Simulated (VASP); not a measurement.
# MnS with LDA: from relaxation to properties, part 4 of 5

Wanted: the relaxed cell of MnS and its properties. The cell is invented: it takes the structure of a Materials Project entry for MnSe (space group 225 there), with some of its atoms replaced by other elements, volume scaled by an estimate. It may not be a known or stable phase. The atoms of the start are displaced at random from the sites of a Fm-3m cell.

VASP 6.6.1, plane waves and PAW; the level of theory is named at each step.

Still holding for the runs below: The cell holds one magnetic atom, so no antiferromagnetic order fits into it. Experiment finds antiferromagnetic order in this phase (below 150 K, arxiv:1108.4537), so this ferromagnetic run describes another state.

So far, moment of the cell, from the last line of the log (μB): step 2 (rough relaxation of the start cell) 3.78; step 3 (relaxing cell and atoms (LDA)) 3.28; step 6 (bands along the symmetry lines (LDA)) 3.28.

**7. Density of states (LDA)**

Level of this step: LDA, spin-polarised from a ferromagnetic start; plane waves and PAW (Mn_pv, S) (VASP).

Here the states are counted by energy and projected on the atoms. The mesh is finer than in the run before.

Contents of INCAR:

```
SYSTEM = MnS
PREC = Accurate
ENCUT = 400
EDIFF = 1E-06
NELM = 100
ISMEAR = -5
SIGMA = 0.05
LREAL = .FALSE.
ALGO = Normal
GGA = CA
NBANDS = 22
ISPIN = 2
MAGMOM = 3.055 0.047
LMAXMIX = 4
LORBIT = 11
LWAVE = .FALSE.
LCHARG = .FALSE.
NEDOS = 2001
```

Contents of POSCAR:

```
MnS
1.0
    0.0000000000      2.3750075588      2.3750075588
    2.3750075588      0.0000000000      2.3750075588
    2.3750075588      2.3750075588      0.0000000000
Mn S
1 1
Direct
    0.5000000000      0.5000000000      0.5000000000
    0.0000000000      0.0000000000      0.0000000000
```

Contents of KPOINTS:

```
Automatic mesh
0
Gamma
10 10 10
0 0 0
```

PAW data sets: Mn_pv and S (LDA family, release 64).

Run with:

```
$ mpirun -np 1 vasp_std
```

The log of the run:

```text
[... set-up lines as in an earlier step ...]
 entering main loop
       N       E                     dE             d eps       ncg     rms          rms(c)
DAV:   1     0.139662038164E+03    0.13966E+03   -0.85282E+03  4158   0.802E+02
DAV:   2    -0.101082801117E+02   -0.14977E+03   -0.14114E+03  4412   0.255E+02
DAV:   3    -0.165486885511E+02   -0.64404E+01   -0.63666E+01  4856   0.568E+01
DAV:   4    -0.166011978618E+02   -0.52509E-01   -0.52487E-01  4540   0.528E+00
DAV:   5    -0.166017388844E+02   -0.54102E-03   -0.54106E-03  4880   0.529E-01    0.149E+01
DAV:   6    -0.160408441929E+02    0.56089E+00   -0.61283E+00  4688   0.316E+01    0.118E+01
DAV:   7    -0.153878365295E+02    0.65301E+00   -0.15510E+00  4622   0.181E+01    0.629E+00
DAV:   8    -0.153734433090E+02    0.14393E-01   -0.36755E-02  4844   0.175E+00    0.346E+00
DAV:   9    -0.153705107357E+02    0.29326E-02   -0.11180E-02  5902   0.904E-01    0.660E-01
DAV:  10    -0.153713308575E+02   -0.82012E-03   -0.41383E-03  4508   0.559E-01    0.362E-01
DAV:  11    -0.153718129831E+02   -0.48213E-03   -0.34441E-04  5198   0.187E-01    0.145E-01
DAV:  12    -0.153719049820E+02   -0.91999E-04   -0.18124E-04  5558   0.113E-01    0.615E-02
DAV:  13    -0.153719036216E+02    0.13605E-05   -0.34861E-05  4516   0.371E-02    0.325E-02
DAV:  14    -0.153718900049E+02    0.13617E-04   -0.28216E-06  4804   0.168E-02    0.684E-03
DAV:  15    -0.153718931563E+02   -0.31514E-05   -0.75373E-07  2744   0.465E-03    0.194E-03
DAV:  16    -0.153718932957E+02   -0.13938E-06   -0.17017E-08  2296   0.903E-04
   1 F= -.15371893E+02 E0= -.15371893E+02  d E =0.000000E+00  mag=     3.3145
 -----------------------------------------------------------------------------
|                                                                             |
|           W    W    AA    RRRRR   N    N  II  N    N   GGGG   !!!           |
|           W    W   A  A   R    R  NN   N  II  NN   N  G    G  !!!           |
|           W    W  A    A  R    R  N N  N  II  N N  N  G       !!!           |
|           W WW W  AAAAAA  RRRRR   N  N N  II  N  N N  G  GGG   !            |
|           WW  WW  A    A  R   R   N   NN  II  N   NN  G    G                |
|           W    W  A    A  R    R  N    N  II  N    N   GGGG   !!!           |
|                                                                             |
|     Tetrahedron method does not include variations of the Fermi             |
|     occupations, so forces and stress will be inaccurate. We suggest        |
|     using a different smearing scheme ISMEAR = 1 or 2 for metals in         |
|     relaxations.                                                            |
|                                                                             |
 -----------------------------------------------------------------------------
```

Run time: 14 s. Hardware: 1 MPI rank of Intel Xeon 6975P-C (Granite Rapids), shared host; peak memory 0.15 GiB.

Parts of OUTCAR (step 7):

```text
   k-points           NKPTS =     47   k-points in BZ     NKDIM =     47   number of bands    NBANDS=     22

   NELECT =      19.0000    total number of electrons

 E-fermi :   9.6406

 spin component 1
 k-point     1 :       0.0000    0.0000    0.0000
  band No.  band energies     occupation
    ...
      8       6.7482      1.00000
      9       6.7482      1.00000
     10       7.7046      1.00000
     11       7.7046      1.00000
     12       7.7046      1.00000
     13      14.1358      0.00000
     14      19.3293      0.00000
     15      19.3293      0.00000
     16      19.3293      0.00000
     17      20.7449      0.00000
    ...

 k-point     2 :       0.1000    0.0000    0.0000
  band No.  band energies     occupation
    ...
      8       6.7188      1.00000
      9       6.7188      1.00000
     10       7.6641      1.00000
     11       8.4575      1.00000
     12       8.4575      1.00000
     13      14.7400      0.00000
     14      18.2960      0.00000
     15      19.2786      0.00000
     16      19.2786      0.00000
     17      21.9753      0.00000
    ...

  Total        0.0564797      0.0564797      0.0564797     -0.0000000      0.0000000      0.0000000
  in kB        3.3773661      3.3773661      3.3773661     -0.0000000      0.0000000      0.0000000
  external PRESSURE =       3.3773661 kB  Pullay stress =       0.0000000 kB

 POSITION                                       TOTAL-FORCE (eV/Angst)
 -----------------------------------------------------------------------------------
      2.37501      2.37501      2.37501        -0.000000     -0.000000      0.000000
      0.00000      0.00000      0.00000         0.000000      0.000000     -0.000000
 -----------------------------------------------------------------------------------
    total drift:                                0.000000     -0.000000      0.000000

  FREE ENERGIE OF THE ION-ELECTRON SYSTEM (eV)
  ---------------------------------------------------
  free  energy   TOTEN  =       -15.3718932957 eV

  energy  without entropy=      -15.3718932957  energy(sigma->0) =      -15.37189330

 magnetization (x)
# of ion       s       p       d       tot
------------------------------------------
    1        0.049   0.033   3.005   3.087
    2        0.018   0.028   0.000   0.046
--------------------------------------------------
tot          0.067   0.061   3.005   3.133

[... 6 parts as in an earlier step ...]

[... 15 further parts left out ...]
```

With tetrahedra the forces and stress of a metal are not exact derivatives of the energy.

This step gave:

```yaml
scf_cycles: 16
irreducible_k_points: 47
free_energy_toten: -15.37 eV
fermi_energy: 9.641 eV
pressure: 0.3377 GPa
moment_of_the_cell_from_the_last_line_of_the_log: 3.314 μB
dos_at_the_fermi_level: 1.864 states/eV/cell
```

Spin moment in the PAW sphere by atom:

| atom | spin moment in the PAW sphere (μB) |
| --- | --- |
| Mn1 | 3.09 |
| S2 | 0.05 |

The density of states has structure finer than the step of the table below, so its rows give means over 1 eV, whole bins alone (the curve runs from -12.0 to 7.90 eV). Peaks (eV: height): total down -6.9: 1.56, -4.5: 2.77, 0.6: 2.97, 0.9: 4.44; total up -7.3: 1.46, -5.4: 2.64, -1.9: 3.37, -1.5: 5.00; Mn d up -5.4: 0.995, -1.9: 3.02, -1.5: 4.04; Mn d down -4.5: 0.684, 0.6: 2.51, 0.9: 3.67; S p up -7.3: 0.481, -5.4: 0.842, -1.5: 0.317, 6.8: 0.103.

States under -12.0 eV and over 7.9 eV are left out. Table of density of states by energy, zero at the Fermi level; means over each step; 7 of 10 lines; values in states/eV/cell:

| energy (eV) | total down | total up | Mn d up | Mn d down | S p up | S p down | Mn p up |
| --- | --- | --- | --- | --- | --- | --- | --- |
| -10 | 0 | 0 | 0 | 0 | 0 | 0 | 0 |
| -9 | 0 | 0.00491 | 4.4e-4 | 0 | 0.00145 | 0 | 2.1e-5 |
| -8 | 0.0946 | 0.296 | 0.0310 | 0.00589 | 0.0908 | 0.0306 | 0.00554 |
| -7 | 0.664 | 0.583 | 0.0698 | 0.0445 | 0.189 | 0.229 | 0.0266 |
| -6 | 0.365 | 0.743 | 0.192 | 0.0383 | 0.235 | 0.133 | 0.0309 |
| -5 | 0.849 | 1.14 | 0.409 | 0.161 | 0.361 | 0.333 | 0.0285 |
| -4 | 0.873 | 0.249 | 0.105 | 0.185 | 0.0671 | 0.365 | 0.00680 |
| -3 | 0.145 | 0.561 | 0.431 | 0.0311 | 0.0282 | 0.0630 | 0.00359 |
| -2 | 0.0681 | 2.10 | 1.81 | 0.0346 | 0.0698 | 0.00929 | 0.00785 |
| -1 | 0.348 | 1.17 | 0.824 | 0.236 | 0.139 | 0.0163 | 0.0231 |
| 0 | 1.19 | 0.602 | 0.363 | 0.938 | 0.0999 | 0.0368 | 0.0198 |
| 1 | 2.19 | 0.451 | 0.247 | 1.81 | 0.107 | 0.0919 | 0.0130 |
| 2 | 0.736 | 0.114 | 0.0577 | 0.523 | 0.0315 | 0.0660 | 0.00207 |
| 3 | 0.465 | 0.0700 | 0.00336 | 0.293 | 0.00319 | 0.0702 | 0.00425 |
| 4 | 0.127 | 0.229 | 0.0142 | 0.0314 | 0.0133 | 0.0118 | 0.0257 |
| 5 | 0.333 | 0.481 | 0.0341 | 0.0374 | 0.0345 | 0.0199 | 0.0612 |
| 6 | 0.456 | 0.442 | 0.0325 | 0.0490 | 0.0397 | 0.0347 | 0.0653 |
| 7 | 0.488 | 0.777 | 0.109 | 0.0541 | 0.0680 | 0.0465 | 0.0860 |

The finer mesh and the other smearing move the Fermi level by +0.01 eV from the 7×7×7 run, a small shift, which tests the Fermi level alone. Of the states within 0.3 eV of the Fermi level, the largest shares in the PAW spheres are Mn d 72 % and S p 8 %. The rest lies in smaller channels or between the spheres.

**8. Core levels (LDA)**

ICORELEVEL = 1 prints the core eigenvalues in the potential of the ground state.

Contents of INCAR:

```
SYSTEM = MnS
PREC = Accurate
ENCUT = 400
EDIFF = 1E-06
NELM = 100
ISMEAR = 0
SIGMA = 0.05
LREAL = .FALSE.
ALGO = Normal
GGA = CA
NBANDS = 16
ISPIN = 2
MAGMOM = 3.055 0.047
LMAXMIX = 4
LORBIT = 11
LWAVE = .FALSE.
LCHARG = .FALSE.
ICORELEVEL = 1
```

POSCAR is that of step 7.

Contents of KPOINTS:

```
Automatic mesh
0
Gamma
7 7 7
0 0 0
```

Run with:

```
$ mpirun -np 1 vasp_std
```

The log of the run:

```text
[... set-up lines as in an earlier step ...]
 entering main loop
       N       E                     dE             d eps       ncg     rms          rms(c)
DAV:   1     0.120125103542E+03    0.12013E+03   -0.93745E+03  1304   0.109E+03
DAV:   2    -0.120292616243E+02   -0.13215E+03   -0.12627E+03  1448   0.307E+02
DAV:   3    -0.165476872372E+02   -0.45184E+01   -0.45006E+01  1424   0.621E+01
DAV:   4    -0.165920872430E+02   -0.44400E-01   -0.44384E-01  1656   0.641E+00
DAV:   5    -0.165928770050E+02   -0.78976E-03   -0.78974E-03  1480   0.825E-01    0.149E+01
DAV:   6    -0.159845780519E+02    0.60830E+00   -0.98200E+00  1304   0.430E+01    0.114E+01
DAV:   7    -0.153917271881E+02    0.59285E+00   -0.23446E+00  1288   0.247E+01    0.622E+00
DAV:   8    -0.153825670784E+02    0.91601E-02   -0.72532E-02  1344   0.250E+00    0.345E+00
DAV:   9    -0.153788584170E+02    0.37087E-02   -0.15528E-02  1696   0.129E+00    0.717E-01
DAV:  10    -0.153786076939E+02    0.25072E-03   -0.54031E-03  1376   0.860E-01    0.348E-01
DAV:  11    -0.153790719263E+02   -0.46423E-03   -0.23559E-04  1632   0.183E-01    0.171E-01
DAV:  12    -0.153791836503E+02   -0.11172E-03   -0.16230E-04  1672   0.134E-01    0.818E-02
DAV:  13    -0.153791867690E+02   -0.31187E-05   -0.27841E-05  1416   0.469E-02    0.365E-02
DAV:  14    -0.153791872724E+02   -0.50346E-06   -0.10982E-06  1112   0.117E-02
   1 F= -.15379187E+02 E0= -.15377961E+02  d E =-.245159E-02  mag=     3.2822
```

Wall time 4.6 s (1 MPI rank); peak memory 0.13 GiB.

From OUTCAR (step 8):

```text
   NELECT =      19.0000    total number of electrons

 the core state eigenenergies are
   1-  1s  -6381.6836  2s   -724.4860  2p   -612.7936  3s    -68.8748
   2-  1s  -2378.2896  2s   -195.8846  2p   -141.7595

 E-fermi :   9.6343

 spin component 1
 k-point     1 :       0.0000    0.0000    0.0000
  band No.  band energies     occupation
    ...
      8       6.7692      1.00000
      9       6.7692      1.00000
     10       7.7036      1.00000
     11       7.7036      1.00000
     12       7.7036      1.00000
     13      14.1357      0.00000
     14      19.3298      0.00000
     15      19.3298      0.00000
     16      19.3298      0.00000

 k-point     2 :       0.1429    0.0000    0.0000
  band No.  band energies     occupation
    ...
      8       6.8125      1.00000
      9       6.8125      1.00000
     10       7.6730      1.00000
     11       8.9298      1.00000
     12       8.9298      1.00000
     13      15.1219      0.00000
     14      17.8979      0.00000
     15      19.1216      0.00000
     16      19.1216      0.00000

  Total       -0.0265185     -0.0265185     -0.0265185      0.0000000      0.0000000      0.0000000
  in kB       -1.5857498     -1.5857498     -1.5857498      0.0000000      0.0000000      0.0000000
  external PRESSURE =      -1.5857498 kB  Pullay stress =       0.0000000 kB

  FREE ENERGIE OF THE ION-ELECTRON SYSTEM (eV)
  ---------------------------------------------------
  free  energy   TOTEN  =       -15.3791872724 eV

  energy  without entropy=      -15.3767356785  energy(sigma->0) =      -15.37796148

[... 11 parts as in an earlier step ...]

[... 12 further parts left out ...]
```

These are scalar-relativistic Kohn-Sham levels of the ground state, with no core hole, so they are not binding energies.

This step gave:

| Quantity | Value |
| --- | --- |
| SCF cycles | 14 |
| bands | 16 |
| irreducible k-points | 20 |
| free energy (TOTEN) | -15.38 eV |
| Fermi energy | 9.634 eV |
| pressure | -0.1586 GPa |
| moment of the cell, from the last line of the log | 3.282 μB |

Spin moment in the PAW sphere by atom:

| atom | spin moment in the PAW sphere (μB) |
| --- | --- |
| Mn1 | 3.06 |
| S2 | 0.05 |

Kohn-Sham core levels. Core levels, by row:

| atom | shell | level below the Fermi level (eV) |
| --- | --- | --- |
| Mn1 | 1s | 6391 |
| Mn1 | 2s | 734.1 |
| Mn1 | 2p | 622.4 |
| Mn1 | 3s | 78.51 |
| S2 | 1s | 2388 |
| S2 | 2s | 205.5 |
| S2 | 2p | 151.4 |

**9. Volume scan with LDA, volume scale 0.94**

An equation of state needs energies on both sides of the minimum, all on one mesh and cutoff.

Changes to INCAR since step 8:

```diff
@@ -17,2 +17,2 @@
 LCHARG = .FALSE.
-ICORELEVEL = 1
+ISIF = 2
```

Contents of POSCAR:

```
MnS
1.0
    0.0000000000      2.3265244127      2.3265244127
    2.3265244127      0.0000000000      2.3265244127
    2.3265244127      2.3265244127      0.0000000000
Mn S
1 1
Direct
    0.5000000000      0.5000000000      0.5000000000
    0.0000000000      0.0000000000      0.0000000000
```

KPOINTS is that of step 8.

Run with:

```
$ mpirun -np 1 vasp_std
```

The log of the run:

```text
[... set-up lines as in an earlier step ...]
 entering main loop
       N       E                     dE             d eps       ncg     rms          rms(c)
DAV:   1     0.118384364721E+03    0.11838E+03   -0.94850E+03  1304   0.112E+03
DAV:   2    -0.122916126612E+02   -0.13068E+03   -0.12566E+03  1456   0.306E+02
DAV:   3    -0.165056175043E+02   -0.42140E+01   -0.41893E+01  1488   0.603E+01
DAV:   4    -0.165474132871E+02   -0.41796E-01   -0.41786E-01  1592   0.620E+00
DAV:   5    -0.165481160398E+02   -0.70275E-03   -0.70274E-03  1520   0.788E-01    0.165E+01
DAV:   6    -0.159954994807E+02    0.55262E+00   -0.97832E+00  1320   0.441E+01    0.119E+01
DAV:   7    -0.153547862217E+02    0.64071E+00   -0.25168E+00  1288   0.256E+01    0.680E+00
DAV:   8    -0.153411740793E+02    0.13612E-01   -0.79316E-02  1376   0.277E+00    0.352E+00
DAV:   9    -0.153363563483E+02    0.48177E-02   -0.15056E-02  1776   0.133E+00    0.726E-01
DAV:  10    -0.153381397419E+02   -0.17834E-02   -0.39603E-03  1360   0.637E-01    0.332E-01
DAV:  11    -0.153384436888E+02   -0.30395E-03   -0.47276E-04  1616   0.237E-01    0.157E-01
DAV:  12    -0.153385256521E+02   -0.81963E-04   -0.15956E-04  1616   0.118E-01    0.547E-02
DAV:  13    -0.153385314788E+02   -0.58268E-05   -0.19061E-05  1400   0.392E-02    0.234E-02
DAV:  14    -0.153385316551E+02   -0.17629E-06   -0.82244E-07  1008   0.889E-03
   1 F= -.15338532E+02 E0= -.15336719E+02  d E =-.362478E-02  mag=     3.0481
```

Run time: 4.4 s. Hardware: 1 MPI rank; peak memory 0.13 GiB.

Parts of OUTCAR (step 9):

```text
   ENCUT  =  400.0 eV  29.40 Ry    5.42 a.u.   5.37  5.37  5.37*2*pi/ulx,y,z

   NELECT =      19.0000    total number of electrons

 E-fermi :  10.3972

 spin component 1
 k-point     1 :       0.0000    0.0000    0.0000
  band No.  band energies     occupation
    ...
      8       7.5677      1.00000
      9       7.5677      1.00000
     10       8.5688      1.00000
     11       8.5688      1.00000
     12       8.5688      1.00000
     13      15.7577      0.00000
     14      20.4580      0.00000
     15      20.4580      0.00000
     16      20.4580      0.00000

 k-point     2 :       0.1429    0.0000    0.0000
  band No.  band energies     occupation
    ...
      8       7.6168      1.00000
      9       7.6168      1.00000
     10       8.5921      1.00000
     11       9.8983      1.00000
     12       9.8983      1.00000
     13      16.6668      0.00000
     14      19.0131      0.00000
     15      20.2423      0.00000
     16      20.2423      0.00000

  Total        1.2291753      1.2291753      1.2291753      0.0000000     -0.0000000      0.0000000
  in kB       78.1936620     78.1936620     78.1936620      0.0000000     -0.0000000      0.0000000
  external PRESSURE =      78.1936620 kB  Pullay stress =       0.0000000 kB

 POSITION                                       TOTAL-FORCE (eV/Angst)
 -----------------------------------------------------------------------------------
      2.32652      2.32652      2.32652        -0.000000     -0.000000      0.000000
      0.00000      0.00000      0.00000         0.000000      0.000000      0.000000
 -----------------------------------------------------------------------------------
    total drift:                                0.000000     -0.000000      0.000000

  FREE ENERGIE OF THE ION-ELECTRON SYSTEM (eV)
  ---------------------------------------------------
  free  energy   TOTEN  =       -15.3385316551 eV

  energy  without entropy=      -15.3349068781  energy(sigma->0) =      -15.33671927

 magnetization (x)
# of ion       s       p       d       tot
------------------------------------------
    1        0.050   0.032   2.761   2.843
    2        0.016   0.034   0.000   0.050
--------------------------------------------------
tot          0.066   0.066   2.761   2.893

[... 4 parts as in an earlier step ...]

[... 17 further parts left out ...]
```

The scan keeps the cell's shape and the fractional positions fixed.

This step gave:

* free energy (TOTEN): -15.34 eV
* energy at zero smearing: -15.34 eV
* Fermi energy: 10.40 eV
* pressure: 7.819 GPa
* moment of the cell, from the last line of the log: 3.048 μB

Spin moment in the PAW sphere by atom:

| atom | spin moment in the PAW sphere (μB) |
| --- | --- |
| Mn1 | 2.84 |
| S2 | 0.05 |

The pressure here is 7.82 GPa.

(Continued in part 5 of 5.)

[Lines on the potential files, build, host, timing and source positions are cut from VASP's logs without a mark.]

[Logs are printed without paths, hosts, clocks, repeated set-up lines and the standing remarks that a program may print on its own settings, such as how far it seeks lower states.]

[Hosts, paths, dates, database ids (printed as entryN), source tags and the programs' standing remarks are cut or masked in the printed files.]

[A measured line is paired with the nearest computed mode of its activity, which favours agreement.]

[In band tables of VASP the shares of atoms and orbitals are scaled to a sum of 1 inside the atoms' spheres.]
